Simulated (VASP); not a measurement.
# Si (C2/m) in VASP: further runs

Runs on Si. Level: PBE. Tasks: single point.

Everything below comes from runs of VASP 6.6.1. Logs are shortened: lines on timing, memory, paths and dates and some standing lists are left out, and cuts for length are marked.

### 1 The cell of the first run

Symmetry: C2/m, No. 12, monoclinic system. Conventional cell: a = 13.357 Å, b = 4.022 Å, c = 6.361 Å, α = 90.00°, β = 96.59°, γ = 90.00°. Si (site symmetry m) has 4 Si at 2.28 to 2.46 Å within 3.0 Å. Si (site symmetry m) has 4 Si at 2.33 to 2.46 Å within 3.1 Å. Within 3.0 Å of Si (site symmetry m) lie 4 Si at 2.28 to 2.39 Å. Within 3.1 Å of Si (site symmetry m) lie 4 Si at 2.32 to 2.40 Å.

### 2 Single point, PBE (strain -0.0400 x Voigt [1, -1, 0, 0, 0, 0])

INCAR

```
PREC = Accurate
ENCUT = 520
EDIFF = 1E-6
ISMEAR = 0
SIGMA = 0.03
LREAL = F
LASPH = T
NELM = 60
ALGO = Normal
ISIF = 2
LWAVE = F
LCHARG = F
GGA = PE
NBANDS = 26
```

KPOINTS

```
Automatic mesh
0
Gamma
  10 10 6
```

POSCAR

```
Si
1.0
    6.6783783010     -2.0108625532     -0.0049619774
    6.6783783010      2.0108625532     -0.0049619774
   -0.7257183692      0.0000000000      6.3198892699
Si
8
Direct
    0.0556626766      0.0556626766      0.8741223998
    0.9443373234      0.9443373234      0.1258776002
    0.5592316403      0.5592316403      0.6536355466
    0.4407683597      0.4407683597      0.3463644534
    0.2128941927      0.2128941927      0.0570665815
    0.7871058073      0.7871058073      0.9429334185
    0.7270271396      0.7270271396      0.5856010939
    0.2729728604      0.2729728604      0.4143989061
```

Potentials or basis: VASP PAW PBE potentials, release 64 (Si).

On the command line:

```console
> cat potpaw_PBE.64/Si/POTCAR > POTCAR
> mpirun -np 1 vasp_std > vasp.out
```

OUTCAR:

```text
PREC = Accurate
   ENCUT = 520
   EDIFF = 1E-6
   ISMEAR = 0
   LREAL = F
   LASPH = T
   NELM = 60
   ISIF = 2
   GGA = PE

 ion  position               nearest neighbor table
   1  0.056  0.056  0.874-   5 2.28   2 2.31   3 2.46   3 2.46
   2  0.944  0.944  0.126-   6 2.28   1 2.31   4 2.46   4 2.46
   3  0.559  0.559  0.654-   7 2.33   4 2.37   1 2.46   1 2.46
   4  0.441  0.441  0.346-   8 2.33   3 2.37   2 2.46   2 2.46
   5  0.213  0.213  0.057-   1 2.28   8 2.32   6 2.39   6 2.39
   6  0.787  0.787  0.943-   2 2.28   7 2.32   5 2.39   5 2.39
   7  0.727  0.727  0.586-   6 2.32   3 2.33   8 2.40   8 2.40
   8  0.273  0.273  0.414-   5 2.32   4 2.33   7 2.40   7 2.40

  LATTYP: Found a base centered monoclinic cell.
 ALAT       =    13.3567602887
 B/A-ratio  =     0.3011003432
 C/A-ratio  =     0.4762697022
 COS(beta)  =    -0.1148192955

  Lattice vectors:

 A1 = (   6.6783783010,  -2.0108625532,  -0.0049619774)
 A2 = (   6.6783783010,   2.0108625532,  -0.0049619774)
 A3 = (  -0.7257183692,   0.0000000000,   6.3198892699)

Analysis of symmetry for initial positions (statically):
=====================================================================
 Subroutine PRICEL returns:
 Original cell was already a primitive cell.

 Routine SETGRP: Setting up the symmetry group for a
 base centered monoclinic supercell.

 Subroutine GETGRP returns: Found  4 space group operations
 (whereof  4 operations were pure point group operations)
 out of a pool of  4 trial point group operations.

The static configuration has the point symmetry C_2h.

Analysis of symmetry for dynamics (positions and initial velocities):
=====================================================================
 Subroutine PRICEL returns:
 Original cell was already a primitive cell.

 Routine SETGRP: Setting up the symmetry group for a
 base centered monoclinic supercell.

 Subroutine GETGRP returns: Found  4 space group operations
 (whereof  4 operations were pure point group operations)
 out of a pool of  4 trial point group operations.

The dynamic configuration has the point symmetry C_2h.

 Subroutine INISYM returns: Found  4 space group operations
 (whereof  4 operations are pure point group operations),
 and found     1 'primitive' translations

----------------------------------------------------------------------------------------

                                     Primitive cell

  volume of cell :     169.7289

  direct lattice vectors                    reciprocal lattice vectors
     6.678378301 -2.010862553 -0.004961977     0.074874863 -0.248649516  0.008597946
     6.678378301  2.010862553 -0.004961977     0.074874863  0.248649516  0.008597946
    -0.725718369  0.000000000  6.319889270     0.000117574  0.000000000  0.158244122

  length of vectors
     6.974548699  6.974548699  6.361420245     0.259820614  0.259820614  0.158244165

  position of ions in fractional coordinates (direct lattice)
     0.055662677  0.055662677  0.874122400
     0.944337323  0.944337323  0.125877600
     0.559231640  0.559231640  0.653635547
     0.440768360  0.440768360  0.346364453
     0.212894193  0.212894193  0.057066582
     0.787105807  0.787105807  0.942933418
     0.727027140  0.727027140  0.585601094
     0.272972860  0.272972860  0.414398906

  ion indices of the primitive-cell ions
   primitive index   ion index
                 1           1
                 2           2
                 3           3
                 4           4
                 5           5
                 6           6
                 7           7
                 8           8

----------------------------------------------------------------------------------------

 KPOINTS: Automatic mesh

Automatic generation of k-mesh.
 Grid dimensions read from file:
 generate k-points for:   10   10    6

 Generating k-lattice:

  Cartesian coordinates                     Fractional coordinates (reciprocal lattice)
     0.007487486 -0.024864952  0.000859795     0.100000000 -0.000000000  0.000000000
     0.007487486  0.024864952  0.000859795    -0.000000000  0.100000000  0.000000000
     0.000019596  0.000000000  0.026374020     0.000000000  0.000000000  0.166666667

  Length of vectors
     0.025982061  0.025982061  0.026374028

  Shift w.r.t. Gamma in fractional coordinates (k-lattice)
     0.000000000  0.000000000  0.000000000

 Subroutine IBZKPT returns following result:
 ===========================================

 Found    172 irreducible k-points:

 Following reciprocal coordinates:
            Coordinates               Weight
  0.000000  0.000000  0.000000      1.000000
  0.100000 -0.000000  0.000000      4.000000
  0.200000 -0.000000  0.000000      4.000000
  0.300000  0.000000  0.000000      4.000000
  0.400000 -0.000000 -0.000000      4.000000
  0.500000  0.000000  0.000000      2.000000
[... 16 lines left out ...]
  0.300000  0.300000  0.000000      2.000000
  0.400000  0.300000  0.000000      4.000000
 [... further k-points ...]
   k-points           NKPTS =    172   k-points in BZ     NKDIM =    172   number of bands    NBANDS=     26
   number of dos      NEDOS =    301   number of ions     NIONS =      8
   total plane-waves  NPLWV = 139968
   dimension x,y,z NGX =    54 NGY =   54 NGZ =   48
   dimension x,y,z NGXF=   108 NGYF=  108 NGZF=   96
   ions per type =               8
   NGX,Y,Z   is equivalent  to a cutoff of  12.87, 12.87, 12.54 a.u.
   NGXF,Y,Z  is equivalent  to a cutoff of  25.74, 25.74, 25.09 a.u.
 SYSTEM =  unknown system
   PREC   = accura    normal or accurate (medium, high low for compatibility)
   ISTART =      0    job   : 0-new  1-cont  2-samecut
   ICHARG =      2    charge: 1-file 2-atom 10-const
   ISPIN  =      1    spin polarized calculation?
   LNONCOLLINEAR =      F non collinear calculations
   LSORBIT =      F    spin-orbit coupling
   LASPH  =      T    aspherical Exc in radial PAW
   ENCUT  =  520.0 eV  38.22 Ry    6.18 a.u.  12.97 12.97 11.83*2*pi/ulx,y,z
   NELM   =     60;   NELMIN=  2; NELMDL= -5     # of ELM steps
   EDIFF  = 0.1E-05   stopping-criterion for ELM
   LREAL  =      F    real-space projection
   EDIFFG = 0.1E-04   stopping-criterion for IOM
   NSW    =      0    number of steps for IOM
   IBRION =     -1    ionic relax: 0-MD 1-quasi-New 2-CG
   NFREE  =      0    steps in history (QN), initial steepest desc. (CG)
   ISIF   =      2    stress and relaxation
   ISYM   =      2    0-nonsym 1-usesym 2-fastsym
   POTIM  = 0.5000    time-step for ionic-motion
   TEBEG  =    0.0;   TEEND  =   0.0 temperature during run
   PSTRESS=    0.0 pullay stress
   NELECT =      32.0000    total number of electrons
   NUPDOWN=      -1.0000    fix difference up-down
   EMIN   =  10.00;   EMAX   =-10.00  energy-range for DOS
   EFERMI =   0.00;   METHOD = LEGACY
   ISMEAR =     0;   SIGMA  =   0.03  broadening in eV -4-tet -1-fermi 0-gaus
   EFERMI_NEDOS =   21; number of points for ismear=-14 and -15
   IALGO  =     38    algorithm
   IMIX   =      4    mixing-type and parameters
     AMIX     =   0.40;   BMIX     =  1.00
     AMIX_MAG =   1.60;   BMIX_MAG =  1.00
  volume/ion in A,a.u.               =      21.22       143.17
  Fermi-wavevector in a.u.,A,eV,Ry     =   0.938728  1.773938 11.989581  0.881209
  Thomas-Fermi vector in A             =   2.065968
   LORBIT       =      0    0 simple, 1 ext, 2 COOP (PROOUT), +10 PAW based schemes
   GGA     = PE    functional components
   LHFCALC =     F    Hartree Fock is set to
   AEXX    =    0.0000 exact exchange contribution
   IVDW    =     0    specifies the selected vdW correction
   LEPSILON=     F    determine dielectric tensor
   LRPA    =     F    only Hartree local field effects (RPA)
 non-spin polarized calculation
 Gauss-broadening in eV      SIGMA  =   0.03
  energy-cutoff  :      520.00
  volume of cell :      169.73
 maximum number of plane-waves:      4609
 NGX is ok and might be reduce to    54
   NGX = 25   NGY = 25   NGZ = 23

 number of electron      31.9999999 magnetization

 Free energy of the ion-electron system (eV)
  ---------------------------------------------------
  ext. energy  EPLUGINS =         0.00000000
  ---------------------------------------------------
  free energy    TOTEN  =       -42.55846803 eV

  energy without entropy =      -42.55836305  energy(sigma->0) =      -42.55841554

 E-fermi :   5.4258     XC(G=0):  -9.1033

 val. band max:        5.3659534017   @ k =   0.1000  -0.0000   0.0000
 cond. band min:       5.4284207407   @ k =   0.5000   0.5000   0.0000
 fundamental gap:      0.0624673390
 Fermi energy:         5.4258011864

 k-point     1 :       0.0000    0.0000    0.0000
  band No.  band energies     occupation
      1      -6.6343      2.00000
      2      -4.1008      2.00000
      3      -4.0709      2.00000
      4      -3.6693      2.00000
      5      -1.9180      2.00000
      6      -1.2085      2.00000
[... 18 lines left out ...]
     25       8.9648      0.00000
     26       9.2169      0.00000

 k-point     2 :       0.1000   -0.0000    0.0000
  band No.  band energies     occupation
      1      -6.5500      2.00000
      2      -4.2024      2.00000
      3      -3.8461      2.00000
      4      -3.5849      2.00000
      5      -2.0262      2.00000
      6      -1.1959      2.00000
[... 18 lines left out ...]
     25       9.0951      0.00000
     26       9.3255      0.00000

 k-point     3 :       0.2000   -0.0000    0.0000
  band No.  band energies     occupation
      1      -6.2990      2.00000
      2      -4.1753      2.00000
      3      -3.5898      2.00000
      4      -3.2855      2.00000
      5      -2.3438      2.00000
      6      -1.2197      2.00000
[... 572 lines left out ...]
 k-point    23 :       0.3000    0.3000    0.0000
  band No.  band energies     occupation
      1      -6.4118      2.00000
      2      -5.2060      2.00000
      3      -3.5897      2.00000
      4      -2.8698      2.00000
      5      -2.5637      2.00000
      6      -0.9705      2.00000
[... 18 lines left out ...]
     25       8.8906      0.00000
     26       9.6951      0.00000

 k-point    24 :       0.4000    0.3000    0.0000
  band No.  band energies     occupation
      1      -6.2615      2.00000
      2      -5.2847      2.00000
      3      -3.4745      2.00000
      4      -2.7610      2.00000
      5      -2.6043      2.00000
      6      -1.0273      2.00000
[... 18 lines left out ...]
     25       9.0125      0.00000
     26       9.0451      0.00000

 [... further k-points ...]
[... 5 lines left out ...]
  --------------------------------------------------------------------------------------
  -------------------------------------------------------------------------------------
  Total        7.5927013     -6.6928420      0.1975525      0.0000000      0.0000000      1.3255094
  in kB       71.6722572    -63.1779225      1.8648217      0.0000000      0.0000000     12.5123128
  external PRESSURE =       3.4530521 kB  Pullay stress =       0.0000000 kB

 VOLUME and BASIS-vectors are now :
 -----------------------------------------------------------------------------
  energy-cutoff  :      520.00
  volume of cell :      169.73
      direct lattice vectors                 reciprocal lattice vectors
     6.678378301 -2.010862553 -0.004961977     0.074874863 -0.248649516  0.008597946
     6.678378301  2.010862553 -0.004961977     0.074874863  0.248649516  0.008597946
    -0.725718369  0.000000000  6.319889270     0.000117574  0.000000000  0.158244122

 POSITION                                       TOTAL-FORCE (eV/Angst)
 -----------------------------------------------------------------------------------
      0.10911      0.00000      5.52380        -0.218896      0.000000     -0.786945
     12.52193      0.00000      0.78616         0.218896      0.000000      0.786945
      6.99517      0.00000      4.12535        -0.572641      0.000000      0.468528
      5.63587      0.00000      2.18461         0.572641      0.000000     -0.468528
      2.80216      0.00000      0.35854         0.506425      0.000000     -0.015443
      9.82888      0.00000      5.95142        -0.506425      0.000000      0.015443
      9.28574      0.00000      3.69372         0.662119      0.000000     -0.346206
      3.34530      0.00000      2.61625        -0.662119      0.000000      0.346206
 -----------------------------------------------------------------------------------
    total drift:                                0.000000      0.000000     -0.000000

  FREE ENERGIE OF THE ION-ELECTRON SYSTEM (eV)
  ---------------------------------------------------
  free  energy   TOTEN  =       -42.5584680325 eV

  energy  without entropy=      -42.5583630516  energy(sigma->0) =      -42.55841554
```

It took 12 min on 1 thread of Intel Xeon Platinum 8488C (Sapphire Rapids), shared host; peak memory 0.7 GiB.

Results:

```yaml
Free_energy: -42.5585 eV
Pressure: 0.3 GPa
Largest_force: 0.817 eV/Å
Band_gap_on_the_k_mesh: zero (band 16 reaches 5.56 eV, above the bottom of band 17 at 5.43 eV)
```

Forces in eV/Å, atoms in the order of the input:
```
Si  -0.219  0.000 -0.787
Si   0.219  0.000  0.787
Si  -0.573  0.000  0.469
Si   0.573  0.000 -0.469
Si   0.506  0.000 -0.015
Si  -0.506  0.000  0.015
Si   0.662  0.000 -0.346
Si  -0.662  0.000  0.346
```

Caveat: the cell differs from its parent crystal (strain -0.0400 x Voigt [1, -1, 0, 0, 0, 0]).

### 3 Single point, PBE (strain -0.0300 x Voigt [1, -1, 0, 0, 0, 0])

INCAR

```
PREC = Accurate ; ENCUT = 520
EDIFF = 1E-6 ; ISMEAR = 0
SIGMA = 0.03 ; LREAL = False
LASPH = True ; NELM = 100
ALGO = Normal ; ISIF = 2
LWAVE = False ; LCHARG = False
GGA = PE ; NBANDS = 26
```

KPOINTS

```
regular mesh
0
Gamma
  10 10 6
```

POSCAR, as its differences from that of step 2:

```diff
@@ -2,5 +2,5 @@
 1.0
-    6.6783783010     -2.0108625532     -0.0049619774
-    6.6783783010      2.0108625532     -0.0049619774
-   -0.7257183692      0.0000000000      6.3198892699
+    6.7479447416     -1.9915273364     -0.0049619774
+    6.7479447416      1.9915273364     -0.0049619774
+   -0.7332779356      0.0000000000      6.3198892699
 Si
```

Potentials or basis: VASP PAW PBE potentials, release 64 (Si).

On the command line:

```console
> cat potpaw_PBE.64/Si/POTCAR > POTCAR
> mpirun -np 1 vasp_std > vasp.out
```

Run time: 13 min. Hardware: 1 thread of Intel Xeon Platinum 8488C (Sapphire Rapids), shared host; peak memory 0.69 GiB.

Results (log left out):

```yaml
Free_energy: -42.6839 eV
Pressure: 0.1 GPa
Largest_force: 0.598 eV/Å
Band_gap_on_the_k_mesh: zero (band 16 reaches 5.54 eV, above the bottom of band 17 at 5.51 eV)
```

Forces on the atoms (eV/Å):
```
Si  -0.155  0.000 -0.577
Si   0.155  0.000  0.577
Si  -0.405  0.000  0.353
Si   0.405  0.000 -0.353
Si   0.369  0.000 -0.022
Si  -0.369  0.000  0.022
Si   0.474  0.000 -0.261
Si  -0.474  0.000  0.261
```

Stress tensor (GPa, compression positive):
```
 5.23  0.00  0.94
 0.00 -4.89  0.00
 0.94  0.00  0.06
```

Levels at points of the mesh, in eV from the Fermi level:
```csv
k point,band 14,band 15,band 16,band 17,band 18,band 19
"(0.00, 0.00, 0.00)",-0.80,-0.48,0.03,0.15,1.27,1.33
"(0.50, 0.00, 0.00)",-2.77,-2.17,-1.92,0.85,1.55,1.99
"(0.50, 0.50, 0.00)",-1.32,-1.07,-0.60,0.01,1.36,1.72
"(0.00, 0.00, 0.50)",-1.35,-1.24,-0.76,0.64,1.01,1.73
"(0.50, 0.00, 0.50)",-2.00,-1.75,-1.37,0.96,1.38,1.50
"(0.50, 0.50, 0.50)",-1.62,-1.28,-0.92,0.01,1.01,1.04
```

Caveat: the cell differs from its parent crystal (strain -0.0300 x Voigt [1, -1, 0, 0, 0, 0]).
